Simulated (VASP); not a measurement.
# TaW in VASP: work function with PBE

Aim: the work function of TaW with PBE.

Everything below comes from runs of VASP 6.6.1. Logs are shortened: lines on timing, memory, paths and dates and some standing lists are left out, and cuts for length are marked.

## (1) The cell of the first run

The cell holds a slab with vacuum, 10 atoms: a = 2.816 Å, b = 5.326 Å, c = 24.132 Å, α = 90.00°, β = 90.00°, γ = 100.44°.

## (2) Work function, PBE (the (1 1 1) slab of TaW, cut from the database cell, not relaxed)

INCAR reads:

```
SYSTEM = TaW
ALGO     = Normal         ! electronic algorithm
DIPOL    = 0.5 0.5 0.500
EDIFF    = 1E-6           ! SCF threshold, eV
ENCUT    = 520            ! plane-wave cutoff, eV
GGA      = PE             ! functional
IDIPOL   = 3            
ISIF     = 2              ! what is computed and relaxed
ISMEAR   = 0              ! smearing method
LASPH    = .True.         ! aspherical terms in the spheres
LCHARG   = .True.         ! write CHGCAR
LDIPOL   = .True.       
LELF     = .True.         ! ELF
LREAL    = .False.        ! projectors in reciprocal space
LVACPOTAV= .True.       
LVHAR    = .True.       
LWAVE    = .False.        ! write WAVECAR
NELM     = 60             ! most SCF steps
PREC     = Accurate       ! precision mode
SIGMA    = 0.05           ! smearing width, eV
```

KPOINTS reads:

```
k-points
0
Gamma
  10 5 1
  0 0 0
```

POSCAR reads:

```
TaW
1.0
    2.8156310853      0.0000000000      0.0000000000
   -0.9649541523      5.2382903198      0.0000000000
    0.0000000000      0.0000000000     24.1324652242
Ta W
5 5
Direct
    0.2553273592      0.7450174165      0.3107846600
    0.5106547185      0.4900348330      0.4053923300
    0.7659820777      0.2350522495      0.5000000000
    0.0213094369      0.9800696660      0.5946076700
    0.2766367961      0.7250870825      0.6892153400
    0.7553273592      0.2450174165      0.3107846600
    0.0106547185      0.9900348330      0.4053923300
    0.2659820777      0.7350522495      0.5000000000
    0.5213094369      0.4800696660      0.5946076700
    0.7766367961      0.2250870825      0.6892153400
```

Potentials or basis: VASP PAW PBE potentials, release 64 (Ta_pv, W_sv).

Command:

```console
cat potpaw_PBE.64/Ta_pv/POTCAR potpaw_PBE.64/W_sv/POTCAR > POTCAR
mpirun -np 1 vasp_std > vasp.out
```

OUTCAR:

```text
SYSTEM = TaW
   EDIFF = 1E-6
   ENCUT = 520
   GGA = PE
   ISIF = 2
   ISMEAR = 0
   LASPH = .True.
   LREAL = .False.
   NELM = 60
   PREC = Accurate

 ion  position               nearest neighbor table
   1  0.255  0.745  0.311-   6 2.78   6 2.78   7 2.78   2 2.82   2 3.23   6 3.23   6 3.23   7 3.23

   2  0.511  0.490  0.405-   7 2.78   7 2.78   6 2.78   8 2.78   3 2.82   1 2.82   1 3.23   3 3.23
                             7 3.23   7 3.23   8 3.23   6 3.23
   3  0.766  0.235  0.500-   8 2.78   8 2.78   7 2.78   9 2.78   4 2.82   2 2.82   2 3.23   4 3.23
                             8 3.23   8 3.23   9 3.23   7 3.23
   4  0.021  0.980  0.595-   9 2.78   9 2.78  10 2.78   8 2.78   5 2.82   3 2.82   5 3.23   3 3.23
                             9 3.23   9 3.23  10 3.23   8 3.23
   5  0.277  0.725  0.689-  10 2.78  10 2.78   9 2.78   4 2.82   4 3.23  10 3.23  10 3.23   9 3.23

   6  0.755  0.245  0.311-   1 2.78   1 2.78   2 2.78   7 2.82   7 3.23   1 3.23   1 3.23   2 3.23

   7  0.011  0.990  0.405-   2 2.78   2 2.78   1 2.78   3 2.78   8 2.82   6 2.82   6 3.23   8 3.23
                             2 3.23   2 3.23   3 3.23   1 3.23
   8  0.266  0.735  0.500-   3 2.78   3 2.78   2 2.78   4 2.78   9 2.82   7 2.82   7 3.23   9 3.23
                             3 3.23   3 3.23   4 3.23   2 3.23
   9  0.521  0.480  0.595-   4 2.78   4 2.78   5 2.78   3 2.78  10 2.82   8 2.82  10 3.23   8 3.23
                             4 3.23   4 3.23   5 3.23   3 3.23
  10  0.777  0.225  0.689-   5 2.78   5 2.78   4 2.78   9 2.82   9 3.23   5 3.23   5 3.23   4 3.23

  LATTYP: Found a simple monoclinic cell.
 ALAT       =     2.8156310853
 B/A-ratio  =     8.5708903237
 C/A-ratio  =     1.8917346041
 COS(beta)  =    -0.1811635073

  Lattice vectors:

 A1 = (   2.8156310853,   0.0000000000,   0.0000000000)
 A2 = (   0.0000000000,   0.0000000000, -24.1324652242)
 A3 = (  -0.9649541523,   5.2382903198,   0.0000000000)

Analysis of symmetry for initial positions (statically):
=====================================================================
 Subroutine PRICEL returns:
 Original cell was already a primitive cell.

 Routine SETGRP: Setting up the symmetry group for a
 simple monoclinic supercell.

 Subroutine GETGRP returns: Found  2 space group operations
 (whereof  1 operations were pure point group operations)
 out of a pool of  4 trial point group operations.

The static configuration has the point symmetry C_1 .
 The point group associated with its full space group is S_2 .

Analysis of symmetry for dynamics (positions and initial velocities):
=====================================================================
 Subroutine PRICEL returns:
 Original cell was already a primitive cell.

 Routine SETGRP: Setting up the symmetry group for a
 simple monoclinic supercell.

 Subroutine GETGRP returns: Found  2 space group operations
 (whereof  1 operations were pure point group operations)
 out of a pool of  4 trial point group operations.

The dynamic configuration has the point symmetry C_1 .
 The point group associated with its full space group is S_2 .

 Subroutine INISYM returns: Found  2 space group operations
 (whereof  1 operations are pure point group operations),
 and found     1 'primitive' translations

----------------------------------------------------------------------------------------

                                     Primitive cell

  volume of cell :     355.9320

  direct lattice vectors                    reciprocal lattice vectors
     2.815631085  0.000000000  0.000000000     0.355160165  0.065424643  0.000000000
    -0.964954152  5.238290320  0.000000000     0.000000000  0.190901981  0.000000000
     0.000000000  0.000000000 24.132465224     0.000000000  0.000000000  0.041437955

  length of vectors
     2.815631085  5.326426756 24.132465224     0.361135884  0.190901981  0.041437955

  position of ions in fractional coordinates (direct lattice)
     0.255327359  0.745017416  0.310784660
     0.510654718  0.490034833  0.405392330
     0.765982078  0.235052250  0.500000000
     0.021309437  0.980069666  0.594607670
[... 26 lines left out ...]
 generate k-points for:   10    5    1

 Generating k-lattice:

  Cartesian coordinates                     Fractional coordinates (reciprocal lattice)
     0.035516016  0.006542464  0.000000000     0.100000000  0.000000000  0.000000000
     0.000000000  0.038180396  0.000000000     0.000000000  0.200000000  0.000000000
     0.000000000  0.000000000  0.041437955     0.000000000  0.000000000  1.000000000

  Length of vectors
     0.036113588  0.038180396  0.041437955

  Shift w.r.t. Gamma in fractional coordinates (k-lattice)
     0.000000000  0.000000000  0.000000000

 Subroutine IBZKPT returns following result:
 ===========================================

 Found     26 irreducible k-points:

 Following reciprocal coordinates:
            Coordinates               Weight
  0.000000  0.000000  0.000000      1.000000
  0.100000 -0.000000  0.000000      2.000000
  0.200000 -0.000000  0.000000      2.000000
  0.300000 -0.000000  0.000000      2.000000
  0.400000  0.000000  0.000000      2.000000
  0.500000 -0.000000  0.000000      1.000000
[... 16 lines left out ...]
 -0.400000  0.400000  0.000000      2.000000
 -0.300000  0.400000  0.000000      2.000000
 [... further k-points ...]
   k-points           NKPTS =     26   k-points in BZ     NKDIM =     26   number of bands    NBANDS=     75
   number of dos      NEDOS =    301   number of ions     NIONS =     10
   total plane-waves  NPLWV = 172800
   dimension x,y,z NGX =    24 NGY =   40 NGZ =  180
   dimension x,y,z NGXF=    48 NGYF=   80 NGZF=  360
   ions per type =               5   5
   NGX,Y,Z   is equivalent  to a cutoff of  14.17, 12.48, 12.40 a.u.
   NGXF,Y,Z  is equivalent  to a cutoff of  28.34, 24.97, 24.80 a.u.
 SYSTEM =  TaW
   PREC   = accura    normal or accurate (medium, high low for compatibility)
   ISTART =      0    job   : 0-new  1-cont  2-samecut
   ICHARG =      2    charge: 1-file 2-atom 10-const
   ISPIN  =      1    spin polarized calculation?
   LNONCOLLINEAR =      F non collinear calculations
   LSORBIT =      F    spin-orbit coupling
   LASPH  =      T    aspherical Exc in radial PAW
   ENCUT  =  520.0 eV  38.22 Ry    6.18 a.u.   5.24  9.90 44.87*2*pi/ulx,y,z
   NELM   =     60;   NELMIN=  2; NELMDL= -5     # of ELM steps
   EDIFF  = 0.1E-05   stopping-criterion for ELM
   LREAL  =      F    real-space projection
   EDIFFG = 0.1E-04   stopping-criterion for IOM
   NSW    =      0    number of steps for IOM
   IBRION =     -1    ionic relax: 0-MD 1-quasi-New 2-CG
   NFREE  =      0    steps in history (QN), initial steepest desc. (CG)
   ISIF   =      2    stress and relaxation
   ISYM   =      2    0-nonsym 1-usesym 2-fastsym
   POTIM  = 0.5000    time-step for ionic-motion
   TEBEG  =    0.0;   TEEND  =   0.0 temperature during run
   PSTRESS=    0.0 pullay stress
   NELECT =     125.0000    total number of electrons
   NUPDOWN=      -1.0000    fix difference up-down
   EMIN   =  10.00;   EMAX   =-10.00  energy-range for DOS
   EFERMI =   0.00;   METHOD = LEGACY
   ISMEAR =     0;   SIGMA  =   0.05  broadening in eV -4-tet -1-fermi 0-gaus
   EFERMI_NEDOS =   21; number of points for ismear=-14 and -15
   IALGO  =     38    algorithm
   IMIX   =      4    mixing-type and parameters
     AMIX     =   0.40;   BMIX     =  1.00
     AMIX_MAG =   1.60;   BMIX_MAG =  1.00
  volume/ion in A,a.u.               =      35.59       240.19
  Fermi-wavevector in a.u.,A,eV,Ry     =   1.155019  2.182670 18.151112  1.334069
  Thomas-Fermi vector in A             =   2.291651
   LORBIT       =      0    0 simple, 1 ext, 2 COOP (PROOUT), +10 PAW based schemes
   GGA     = PE    functional components
   LHFCALC =     F    Hartree Fock is set to
   AEXX    =    0.0000 exact exchange contribution
   IVDW    =     0    specifies the selected vdW correction
   LEPSILON=     F    determine dielectric tensor
   LRPA    =     F    only Hartree local field effects (RPA)
 non-spin polarized calculation
 Gauss-broadening in eV      SIGMA  =   0.05
  energy-cutoff  :      520.00
  volume of cell :      355.93
 maximum number of plane-waves:      9623
 NGX is ok and might be reduce to    24
   NGX = 11   NGY = 19   NGZ = 89

 number of electron     124.9999993 magnetization

 dipolmoment           0.000000      0.000000      0.000001 electrons x Angstroem

 Free energy of the ion-electron system (eV)
  ---------------------------------------------------
  ext. energy  EPLUGINS =         0.00000000
  ---------------------------------------------------
  free energy    TOTEN  =      -119.25264107 eV

  energy without entropy =     -119.24494253  energy(sigma->0) =     -119.24879180

 E-fermi :   1.4314     XC(G=0):  -7.1158

 val. band max:        1.4263182646   @ k =   0.2000   0.2000   0.0000
 cond. band min:       1.4376988911   @ k =   0.0000   0.2000   0.0000
 fundamental gap:      0.0113806266
 Fermi energy:         1.4314339123

 k-point     1 :       0.0000    0.0000    0.0000
  band No.  band energies     occupation
      1     -72.2499      2.00000
      2     -72.2499      2.00000
      3     -72.1248      2.00000
      4     -72.1221      2.00000
      5     -72.0216      2.00000
      6     -36.7319      2.00000
[... 1837 lines left out ...]
     73       4.2049      0.00000
     74       4.2767      0.00000

 [... further k-points ...]

 [bands above 74 left out]

------------------------ aborting loop because EDIFF is reached ----------------------------------------

  FORCE on cell =-STRESS in cart. coord.  units (eV):
  Direction    XX          YY          ZZ          XY          YZ          ZX
  --------------------------------------------------------------------------------------
  -------------------------------------------------------------------------------------
  Total       -7.1032186     -7.3449893     -0.7414564      0.3133654      0.2661998     -0.2734540
  in kB      -31.9741315    -33.0624280     -3.3375609      1.4105700      1.1982609     -1.2309143
  external PRESSURE =     -22.7913735 kB  Pullay stress =       0.0000000 kB

 VOLUME and BASIS-vectors are now :
 -----------------------------------------------------------------------------
  energy-cutoff  :      520.00
  volume of cell :      355.93
      direct lattice vectors                 reciprocal lattice vectors
     2.815631085  0.000000000  0.000000000     0.355160165  0.065424643  0.000000000
    -0.964954152  5.238290320  0.000000000     0.000000000  0.190901981  0.000000000
     0.000000000  0.000000000 24.132465224     0.000000000  0.000000000  0.041437955

 POSITION                                       TOTAL-FORCE (eV/Angst)
 -----------------------------------------------------------------------------------
     -0.00000      3.90262      7.50000        -0.143437      0.165746     -0.257406
      0.96495      2.56694      9.78312         0.070040      0.064612     -0.357422
      1.92991      1.23127     12.06623        -0.000000      0.000000      0.000000
     -0.88572      5.13389     14.34935        -0.070040     -0.064612      0.357422
      0.07923      3.79822     16.63247         0.143437     -0.165746      0.257406
      1.89029      1.28347      7.50000         0.158595     -0.183371      0.714919
     -0.92534      5.18609      9.78312        -0.040450     -0.087735     -0.415866
      0.03962      3.85042     12.06623        -0.000000      0.000000      0.000000
      1.00457      2.51474     14.34935         0.040450      0.087735      0.415866
      1.96952      1.17907     16.63247        -0.158595      0.183371     -0.714919
 -----------------------------------------------------------------------------------
    total drift:                               -0.000004     -0.000004      0.000114

  FREE ENERGIE OF THE ION-ELECTRON SYSTEM (eV)
  ---------------------------------------------------
  free  energy   TOTEN  =      -119.2526410707 eV

  energy  without entropy=     -119.2449425280  energy(sigma->0) =     -119.24879180

 vacuum level on the upper side and lower side of the slab         6.275         6.275
```

Run time: 13 min. Hardware: 1 thread of Intel Xeon 6975P-C (Granite Rapids), shared host; peak memory 0.74 GiB.

What came out:

```yaml
Free_energy: -119.2526 eV
Largest_force: 0.755 eV/Å
Band_gap_on_the_k_mesh: none (metal or under the smearing width)
Work_function_of_the_upper_face: 4.84 eV
Work_function_of_the_lower_face: 4.84 eV
```

Forces in eV/Å, atoms in the order of the input:
```
Ta  -0.143  0.166 -0.257
Ta   0.070  0.065 -0.357
Ta   0.000  0.000  0.000
Ta  -0.070 -0.065  0.357
Ta   0.143 -0.166  0.257
W    0.159 -0.183  0.715
W   -0.040 -0.088 -0.416
W    0.000  0.000  0.000
W    0.040  0.088  0.416
W   -0.159  0.183 -0.715
```

Spin-orbit coupling is left out, which matters for the levels of Ta, W.
